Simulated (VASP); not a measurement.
# P8Au8O31 (a cell with a defect) in VASP: single point with PBEsol

Aim: the single point of P8Au8O31 (a cell with a defect) with PBEsol.

Everything below comes from runs of VASP 6.6.1. Logs are shortened: lines on timing, memory, paths and dates and some standing lists are left out, and cuts for length are marked.

### Step 1. The cell of the first run

The cell holds a defect, 47 atoms: a = 9.711 Å, b = 9.992 Å, c = 9.731 Å, α = 58.97°, β = 73.33°, γ = 59.17°.

### Step 2. Single point, PBEsol, collinear spin

INCAR reads:

```
PREC     = Accurate       # precision mode
ENCUT    = 520            # plane-wave cutoff, eV
EDIFF    = 1E-6           # SCF threshold, eV
ISMEAR   = -1             # smearing method
SIGMA    = 0.01           # smearing width, eV
LREAL    = Auto         
LASPH    = T              # aspherical terms in the spheres
NELM     = 150            # most SCF steps
ALGO     = Normal         # electronic algorithm
ISIF     = 2              # what is computed and relaxed
LWAVE    = F              # write WAVECAR
LCHARG   = T              # write CHGCAR
ISPIN    = 2              # spin polarisation
MAGMOM   = 0 0 0 0 0 0 0 0 0.04 0.02 0.03 0.04 0.03 0.02 0.02 0.03 0.04 0.03 0.02 0.03 0.03 0.05 0.04 0.03 0.02 0.05 0.04 0.03 0.05 0.02 0.03 0.04 0 0.01 0.01 0 0 0.01 0.01 0.01 0.01 0 0.01 0.01 0.01 0.01 0.01 # initial moments
LORBIT   = 11             # projections on sites
NUPDOWN  = 1.0            # fixed moment
LMAXMIX  = 4              # l up to which the mixer works
GGA      = PS             # functional
LELF     = T              # ELF
LVHAR    = T            
NELECT   = 313.0        
NBANDS   = 190            # bands
```

KPOINTS reads:

```
regular mesh
0
Gamma
  1 1 1
```

POSCAR reads:

```
P8Au8O31
1.0
   -1.0596164100      5.9871243200      7.5718647200
    6.6116057900      0.0000000000      7.4920727700
    7.6712221900      5.9871243200     -0.0797919500
P Au O
8 8 31
Direct
    0.1601641403      0.0895857244      0.4109372638
    0.1617472164      0.0909669091      0.9224012643
    0.6600188766      0.5908562226      0.3953589240
    0.6455420636      0.5914751937      0.8958841127
    0.3326078091      0.4127398705      0.0714118416
    0.3730339163      0.4149355120      0.6056627481
    0.8384898026      0.9108809287      0.0886815872
    0.8396801610      0.9128877978      0.5980549164
   -0.0027559108      0.5017043996      0.2383776726
    0.0053484494      0.5011341625      0.7764730829
    0.4982798623     -0.0002578913      0.2457777201
    0.5019707052     -0.0012027162      0.7607213021
    0.0001412320     -0.0081991451      0.2570209289
   -0.0019754603      0.0118837097      0.7524024785
    0.4915063836      0.5047461921      0.2393506268
    0.4883894229      0.4886443859      0.7222533383
    0.1398661575      0.9406283278      0.0811854937
    0.1409763194      0.9515352882      0.5815893811
    0.6201976314      0.4502130001      0.0637290327
    0.6527282654      0.4373962938      0.5586332343
    0.3258355864      0.0894027697      0.3871493320
    0.3328059361      0.0750858872      0.9102379060
    0.8237639736      0.5935959459      0.3751970537
    0.8068683966      0.5935086211      0.8924332502
    0.3601279892      0.5493315267      0.4251722103
    0.3369056053      0.5464858241      0.8932598511
    0.8598744622      0.0516865186      0.4283531581
    0.8573852458      0.0617610449      0.9285950805
    0.1684551843      0.4063561901      0.1014399587
    0.2110063362      0.4087536324      0.6684992013
    0.6726399456      0.9138007141      0.1042411633
    0.6729240182      0.9175236044      0.6149828653
    0.1616035625      0.0395919862      0.2836091794
    0.1505959247      0.0737949999      0.7767952051
    0.6537655573      0.5583935624      0.2578403937
    0.6484819017      0.5458371991      0.7683363050
    0.0226828497      0.2667677673      0.4016477554
    0.0357457954      0.2616717473      0.9354556698
    0.5247460474      0.7613032458      0.4026393958
    0.5075557205      0.7672907153      0.8932977084
    0.3288009965      0.4673815371      0.1966238868
    0.8420461623      0.9384942346      0.2305405808
    0.8400397325      0.9573666297      0.7285176909
    0.4721778026      0.2353207226      0.0839458684
    0.4994164826      0.2309665460      0.6225841201
    0.9715992083      0.7396067452      0.0807026994
    0.9758665910      0.7352160421      0.6074268885
```

Potentials or basis: VASP PAW PBE potentials, release 64 (P, Au, O).

Run with:

```sh
$ cat potpaw_PBE.64/P/POTCAR potpaw_PBE.64/Au/POTCAR potpaw_PBE.64/O/POTCAR > POTCAR
$ mpirun -np 1 vasp_gam > vasp.out
```

OUTCAR:

```text
PREC = Accurate
   ENCUT = 520
   EDIFF = 1E-6
   ISMEAR = -1
   LREAL = Auto
   LASPH = T
   NELM = 150
   ISIF = 2
   ISPIN = 2
   LORBIT = 11
   NUPDOWN = 1.0
   GGA = PS
   NELECT = 313.0

 ion  position               nearest neighbor table
   1  0.160  0.090  0.411-  33 1.55  37 1.55  18 1.56  21 1.56  11 3.10  14 3.12   9 3.16  13 3.16

   2  0.162  0.091  0.922-  34 1.55  38 1.55  22 1.56  17 1.56  13 3.06  12 3.10  10 3.16  14 3.17

   3  0.660  0.591  0.395-  39 1.55  35 1.55  20 1.55  23 1.56  16 3.05   9 3.06  11 3.14  15 3.15

   4  0.646  0.591  0.896-  36 1.52  40 1.56  24 1.57  19 1.57  15 3.10  10 3.15  12 3.16
   5  0.333  0.413  0.071-  44 1.55  26 1.56  41 1.56  29 1.56   9 3.09  16 3.16  11 3.17  15 3.22

   6  0.373  0.415  0.606-  30 1.54  45 1.55  25 1.56  16 2.35  15 3.20  12 3.23
   7  0.838  0.911  0.089-  42 1.55  46 1.55  28 1.56  31 1.56  14 3.07  11 3.09   9 3.15  13 3.15

   8  0.840  0.913  0.598-  43 1.55  47 1.55  27 1.56  32 1.56  12 3.09  13 3.11  10 3.16  14 3.16

   9  0.997  0.502  0.238-  23 1.96  29 1.97  37 1.97  46 1.98   3 3.06   5 3.09   7 3.15   1 3.16

  10  0.005  0.501  0.776-  24 1.96  30 1.96  47 1.97  38 1.98   4 3.15   2 3.16   8 3.16
  11  0.498  1.000  0.246-  44 1.97  31 1.97  21 1.98  39 1.98   7 3.09   1 3.10   3 3.14   5 3.17

  12  0.502  0.999  0.761-  40 1.96  32 1.97  22 1.97  45 1.98   8 3.09   2 3.10   4 3.16   6 3.23

  13  0.000  0.992  0.257-  33 1.97  27 1.97  17 1.97  42 1.98   2 3.06   8 3.11   7 3.15   1 3.16

  14  0.998  0.012  0.752-  28 1.97  43 1.97  18 1.98  34 1.98   7 3.07   1 3.12   8 3.16   2 3.17

  15  0.492  0.505  0.239-  19 1.95  35 1.98  41 1.99  25 2.01   4 3.10   3 3.15   6 3.20   5 3.22

  16  0.488  0.489  0.722-  20 1.97  26 2.00  36 2.13   6 2.35   3 3.05   5 3.16
  17  0.140  0.941  0.081-   2 1.56  13 1.97
  18  0.141  0.952  0.582-   1 1.56  14 1.98
  19  0.620  0.450  0.064-   4 1.57  15 1.95
  20  0.653  0.437  0.559-   3 1.55  16 1.97
  21  0.326  0.089  0.387-   1 1.56  11 1.98
  22  0.333  0.075  0.910-   2 1.56  12 1.97
[... 23 lines left out ...]
  46  0.972  0.740  0.081-   7 1.55   9 1.98
  47  0.976  0.735  0.607-   8 1.55  10 1.97

  LATTYP: Found a base centered monoclinic cell.
 ALAT       =    15.2912945513
 B/A-ratio  =     0.7830761876
 C/A-ratio  =     0.6534581632
 COS(beta)  =    -0.6508527306

  Lattice vectors:

 A1 = (   1.0596164100,  -5.9871243200,  -7.5718647200)
 A2 = (   1.0596164000,   5.9871243200,  -7.5718647200)
 A3 = (   6.6116057900,   0.0000000000,   7.4920727700)

Analysis of symmetry for initial positions (statically):
=====================================================================
 Subroutine PRICEL returns:
 Original cell was already a primitive cell.

 Routine SETGRP: Setting up the symmetry group for a
 base centered monoclinic supercell.

 Subroutine GETGRP returns: Found  1 space group operations
 (whereof  1 operations were pure point group operations)
 out of a pool of  4 trial point group operations.

The static configuration has the point symmetry C_1 .

Analysis of symmetry for dynamics (positions and initial velocities):
=====================================================================
 Subroutine PRICEL returns:
 Original cell was already a primitive cell.

 Routine SETGRP: Setting up the symmetry group for a
 base centered monoclinic supercell.

 Subroutine GETGRP returns: Found  1 space group operations
 (whereof  1 operations were pure point group operations)
 out of a pool of  4 trial point group operations.

The dynamic configuration has the point symmetry C_1 .

Analysis of structural, dynamic, and magnetic symmetry:
=====================================================================
 Subroutine PRICEL returns:
 Original cell was already a primitive cell.

 Routine SETGRP: Setting up the symmetry group for a
 base centered monoclinic supercell.

[... 162 lines left out ...]
   ISTART =      0    job   : 0-new  1-cont  2-samecut
   ICHARG =      2    charge: 1-file 2-atom 10-const
   ISPIN  =      2    spin polarized calculation?
   LNONCOLLINEAR =      F non collinear calculations
   LSORBIT =      F    spin-orbit coupling
   LASPH  =      T    aspherical Exc in radial PAW
   ENCUT  =  520.0 eV  38.22 Ry    6.18 a.u.  18.06 18.58 18.09*2*pi/ulx,y,z
   NELM   =    150;   NELMIN=  2; NELMDL= -5     # of ELM steps
   EDIFF  = 0.1E-05   stopping-criterion for ELM
   LREAL  =      T    real-space projection
   EDIFFG = 0.1E-04   stopping-criterion for IOM
   NSW    =      0    number of steps for IOM
   IBRION =     -1    ionic relax: 0-MD 1-quasi-New 2-CG
   NFREE  =      0    steps in history (QN), initial steepest desc. (CG)
   ISIF   =      2    stress and relaxation
   ISYM   =      2    0-nonsym 1-usesym 2-fastsym
   POTIM  = 0.5000    time-step for ionic-motion
   TEBEG  =    0.0;   TEEND  =   0.0 temperature during run
   PSTRESS=    0.0 pullay stress
   NELECT =     313.0000    total number of electrons
   NUPDOWN=       1.0000    fix difference up-down
   EMIN   =  10.00;   EMAX   =-10.00  energy-range for DOS
   EFERMI =   0.00;   METHOD = LEGACY
   ISMEAR =    -1;   SIGMA  =   0.01  broadening in eV -4-tet -1-fermi 0-gaus
   EFERMI_NEDOS =   21; number of points for ismear=-14 and -15
   IALGO  =     38    algorithm
   IMIX   =      4    mixing-type and parameters
     AMIX     =   0.40;   BMIX     =  1.00
     AMIX_MAG =   1.60;   BMIX_MAG =  1.00
  volume/ion in A,a.u.               =      14.78        99.72
  Fermi-wavevector in a.u.,A,eV,Ry     =   1.255149  2.371888 21.434602  1.575399
  Thomas-Fermi vector in A             =   2.388920
   LORBIT       =     11    0 simple, 1 ext, 2 COOP (PROOUT), +10 PAW based schemes
   GGA     = PS    functional components
   LHFCALC =     F    Hartree Fock is set to
   AEXX    =    0.0000 exact exchange contribution
   IVDW    =     0    specifies the selected vdW correction
   LEPSILON=     F    determine dielectric tensor
   LRPA    =     F    only Hartree local field effects (RPA)
 spin polarized calculation
  energy-cutoff  :      520.00
  volume of cell :      694.52
 maximum number of plane-waves:      9331
   NGX = 37   NGY = 37   NGZ = 37

 number of electron     313.0000008 magnetization       1.0000098

 Free energy of the ion-electron system (eV)
  ---------------------------------------------------
  ext. energy  EPLUGINS =         0.00000000
  ---------------------------------------------------
  free energy    TOTEN  =      -302.70566609 eV

  energy without entropy =     -302.70447899  energy(sigma->0) =     -302.70507254

 E-fermi :   1.1400     XC(G=0):  -9.2806

 val. band max:        1.0945458661   @ k =   0.0000   0.0000   0.0000
 cond. band min:       1.1853335328   @ k =   0.0000   0.0000   0.0000
 fundamental gap:      0.0907876666
 Fermi energy:         1.4186796078

 spin component 1

 k-point     1 :       0.0000    0.0000    0.0000
  band No.  band energies     occupation
      1     -20.0361      1.00000
      2     -19.8909      1.00000
      3     -19.7636      1.00000
      4     -19.7554      1.00000
      5     -19.7036      1.00000
      6     -19.6494      1.00000
[... 160 lines left out ...]
    167       7.2489      0.00000
    168       7.3761      0.00000
 Fermi energy:         1.1400144003

 spin component 2

 k-point     1 :       0.0000    0.0000    0.0000
  band No.  band energies     occupation
      1     -20.0086      1.00000
      2     -19.8610      1.00000
      3     -19.7397      1.00000
      4     -19.7251      1.00000
      5     -19.6740      1.00000
      6     -19.6228      1.00000
[... 160 lines left out ...]
    167       7.2637      0.00000
    168       7.3942      0.00000
 [bands above 168 left out]

------------------------ aborting loop because EDIFF is reached ----------------------------------------

  FORCE on cell =-STRESS in cart. coord.  units (eV):
  Direction    XX          YY          ZZ          XY          YZ          ZX
  --------------------------------------------------------------------------------------
  -------------------------------------------------------------------------------------
  Total       -9.7076708     -9.9133881     -9.0378133     -2.5757140     -2.1531623     -1.2333947
  in kB      -22.3945613    -22.8691293    -20.8492715     -5.9418974     -4.9671158     -2.8453099
  external PRESSURE =     -22.0376540 kB  Pullay stress =       0.0000000 kB

 VOLUME and BASIS-vectors are now :
 -----------------------------------------------------------------------------
  energy-cutoff  :      520.00
  volume of cell :      694.52
      direct lattice vectors                 reciprocal lattice vectors
    -1.059616410  5.987124320  7.571864720    -0.064585823  0.083512547  0.056995710
     6.611605790  0.000000000  7.492072770     0.065961525 -0.083512547  0.075264672
     7.671222190  5.987124320 -0.079791950     0.064585823  0.083512547 -0.056995710

 POSITION                                       TOTAL-FORCE (eV/Angst)
 -----------------------------------------------------------------------------------
      3.57498      3.41926      1.85113         0.004205      0.002210      0.002280
      7.50599      6.49093      1.83266        -0.002408     -0.001800      0.004247
      6.24003      6.31868      9.39277        -0.000648      0.002132      0.007169
     10.09910      9.22871      9.24785         0.000120      0.009949      0.006083
      2.92425      2.41892      5.60504         0.007833      0.005401      0.001791
      6.99429      5.85958      5.88496         0.015865      0.007356     -0.013949
[... 39 lines left out ...]
      4.47955      6.30026     12.89157        -0.000100     -0.009052      0.014328
      8.48662      9.47937     12.84895        -0.000109     -0.012554      0.014238
 -----------------------------------------------------------------------------------
    total drift:                               -0.017876     -0.015910     -0.003971

  FREE ENERGIE OF THE ION-ELECTRON SYSTEM (eV)
  ---------------------------------------------------
  free  energy   TOTEN  =      -302.7056660947 eV

  energy  without entropy=     -302.7044789894  energy(sigma->0) =     -302.70507254

 total charge

# of ion       s       p       d       tot
------------------------------------------
    1        0.916   1.500   0.000   2.415
    2        0.915   1.494   0.000   2.409
    3        0.917   1.501   0.000   2.418
    4        0.916   1.499   0.000   2.415
    5        0.914   1.490   0.000   2.404
    6        0.939   1.443   0.000   2.382
[... 39 lines left out ...]
   46        1.566   3.517   0.000   5.083
   47        1.566   3.523   0.000   5.089
--------------------------------------------------
tot         60.576 124.806  68.278 253.660

 magnetization (x)

# of ion       s       p       d       tot
------------------------------------------
    1       -0.000  -0.001   0.000  -0.002
    2       -0.001  -0.002   0.000  -0.002
    3       -0.001  -0.001   0.000  -0.002
    4       -0.000  -0.001   0.000  -0.001
    5       -0.001  -0.002   0.000  -0.003
    6       -0.000  -0.001   0.000  -0.001
[... 39 lines left out ...]
   46        0.000   0.005   0.000   0.005
   47        0.000   0.006   0.000   0.006
--------------------------------------------------
tot          0.014   0.642   0.239   0.895
```

Run time: 11 min. Hardware: 1 thread of Intel Xeon Platinum 8375C at 2.90GHz (Ice Lake), shared host; peak memory 1.2 GiB.

Results:

* Free energy: -302.7057 eV
* Largest force: 0.047 eV/Å
* Net moment: 1.00 μB per cell
* Site moments: P -0.00; Au +0.04, +0.02, +0.03 (each value once); O +0.04, +0.03, +0.02, +0.05, +0.00, +0.01 (each value once) μB
* Valence electrons inside the program's atomic spheres: P 2.42, 2.41, 2.40, 2.38 (each value once); Au 9.63, 9.61, 9.60, 9.58 (each value once); O 5.07, 5.08, 5.11, 5.09, 5.10 (each value once)

Forces on the atoms (eV/Å):
```
P    0.004  0.002  0.002
P   -0.002 -0.002  0.004
P   -0.001  0.002  0.007
P    0.000  0.010  0.006
P    0.008  0.005  0.002
P    0.016  0.007 -0.014
P   -0.003  0.002 -0.001
P    0.000 -0.003  0.004
Au  -0.007  0.000  0.006
Au  -0.022  0.015  0.003
Au   0.009  0.000 -0.003
Au   0.009 -0.012  0.025
Au   0.002 -0.001 -0.009
Au  -0.002 -0.003  0.009
Au   0.042  0.003 -0.020
Au   0.028  0.014  0.008
O   -0.025  0.002 -0.005
O   -0.016  0.001 -0.008
O   -0.039 -0.008  0.001
O   -0.024  0.002 -0.005
O    0.020 -0.001 -0.001
O    0.015  0.008  0.002
O    0.028 -0.004 -0.004
O    0.036 -0.018 -0.009
O   -0.006 -0.014  0.016
O   -0.002 -0.012  0.006
O    0.023  0.004  0.001
O    0.022  0.002  0.007
O   -0.019 -0.007 -0.005
O   -0.003  0.012  0.019
O   -0.026  0.002 -0.009
O   -0.020 -0.005 -0.004
O   -0.007  0.011  0.018
O    0.000  0.014  0.009
O   -0.004  0.009  0.012
O   -0.023 -0.022 -0.021
O   -0.004  0.018 -0.014
O    0.012  0.006 -0.006
O    0.008  0.008 -0.011
O   -0.004  0.012 -0.026
O   -0.008 -0.009 -0.004
O    0.004 -0.009 -0.013
O   -0.004 -0.012 -0.014
O   -0.005 -0.013  0.016
O   -0.009  0.005 -0.004
O    0.000 -0.009  0.014
O    0.000 -0.013  0.014
```

Caveat: the k points lie up to 0.82 Å⁻¹ apart, too coarse for converged energies, forces and pressures; the cell carries a net charge on a neutralising background, which shifts energy and pressure; the cell is charged against a uniform background, so pressure and absolute levels hang on convention; the PAW data sets were made with another functional, which shifts forces and pressure a little; spin-orbit coupling is left out, which moves the levels of the heavy elements; the total moment is fixed, so each spin has its own Fermi level and the state may be an excited one.
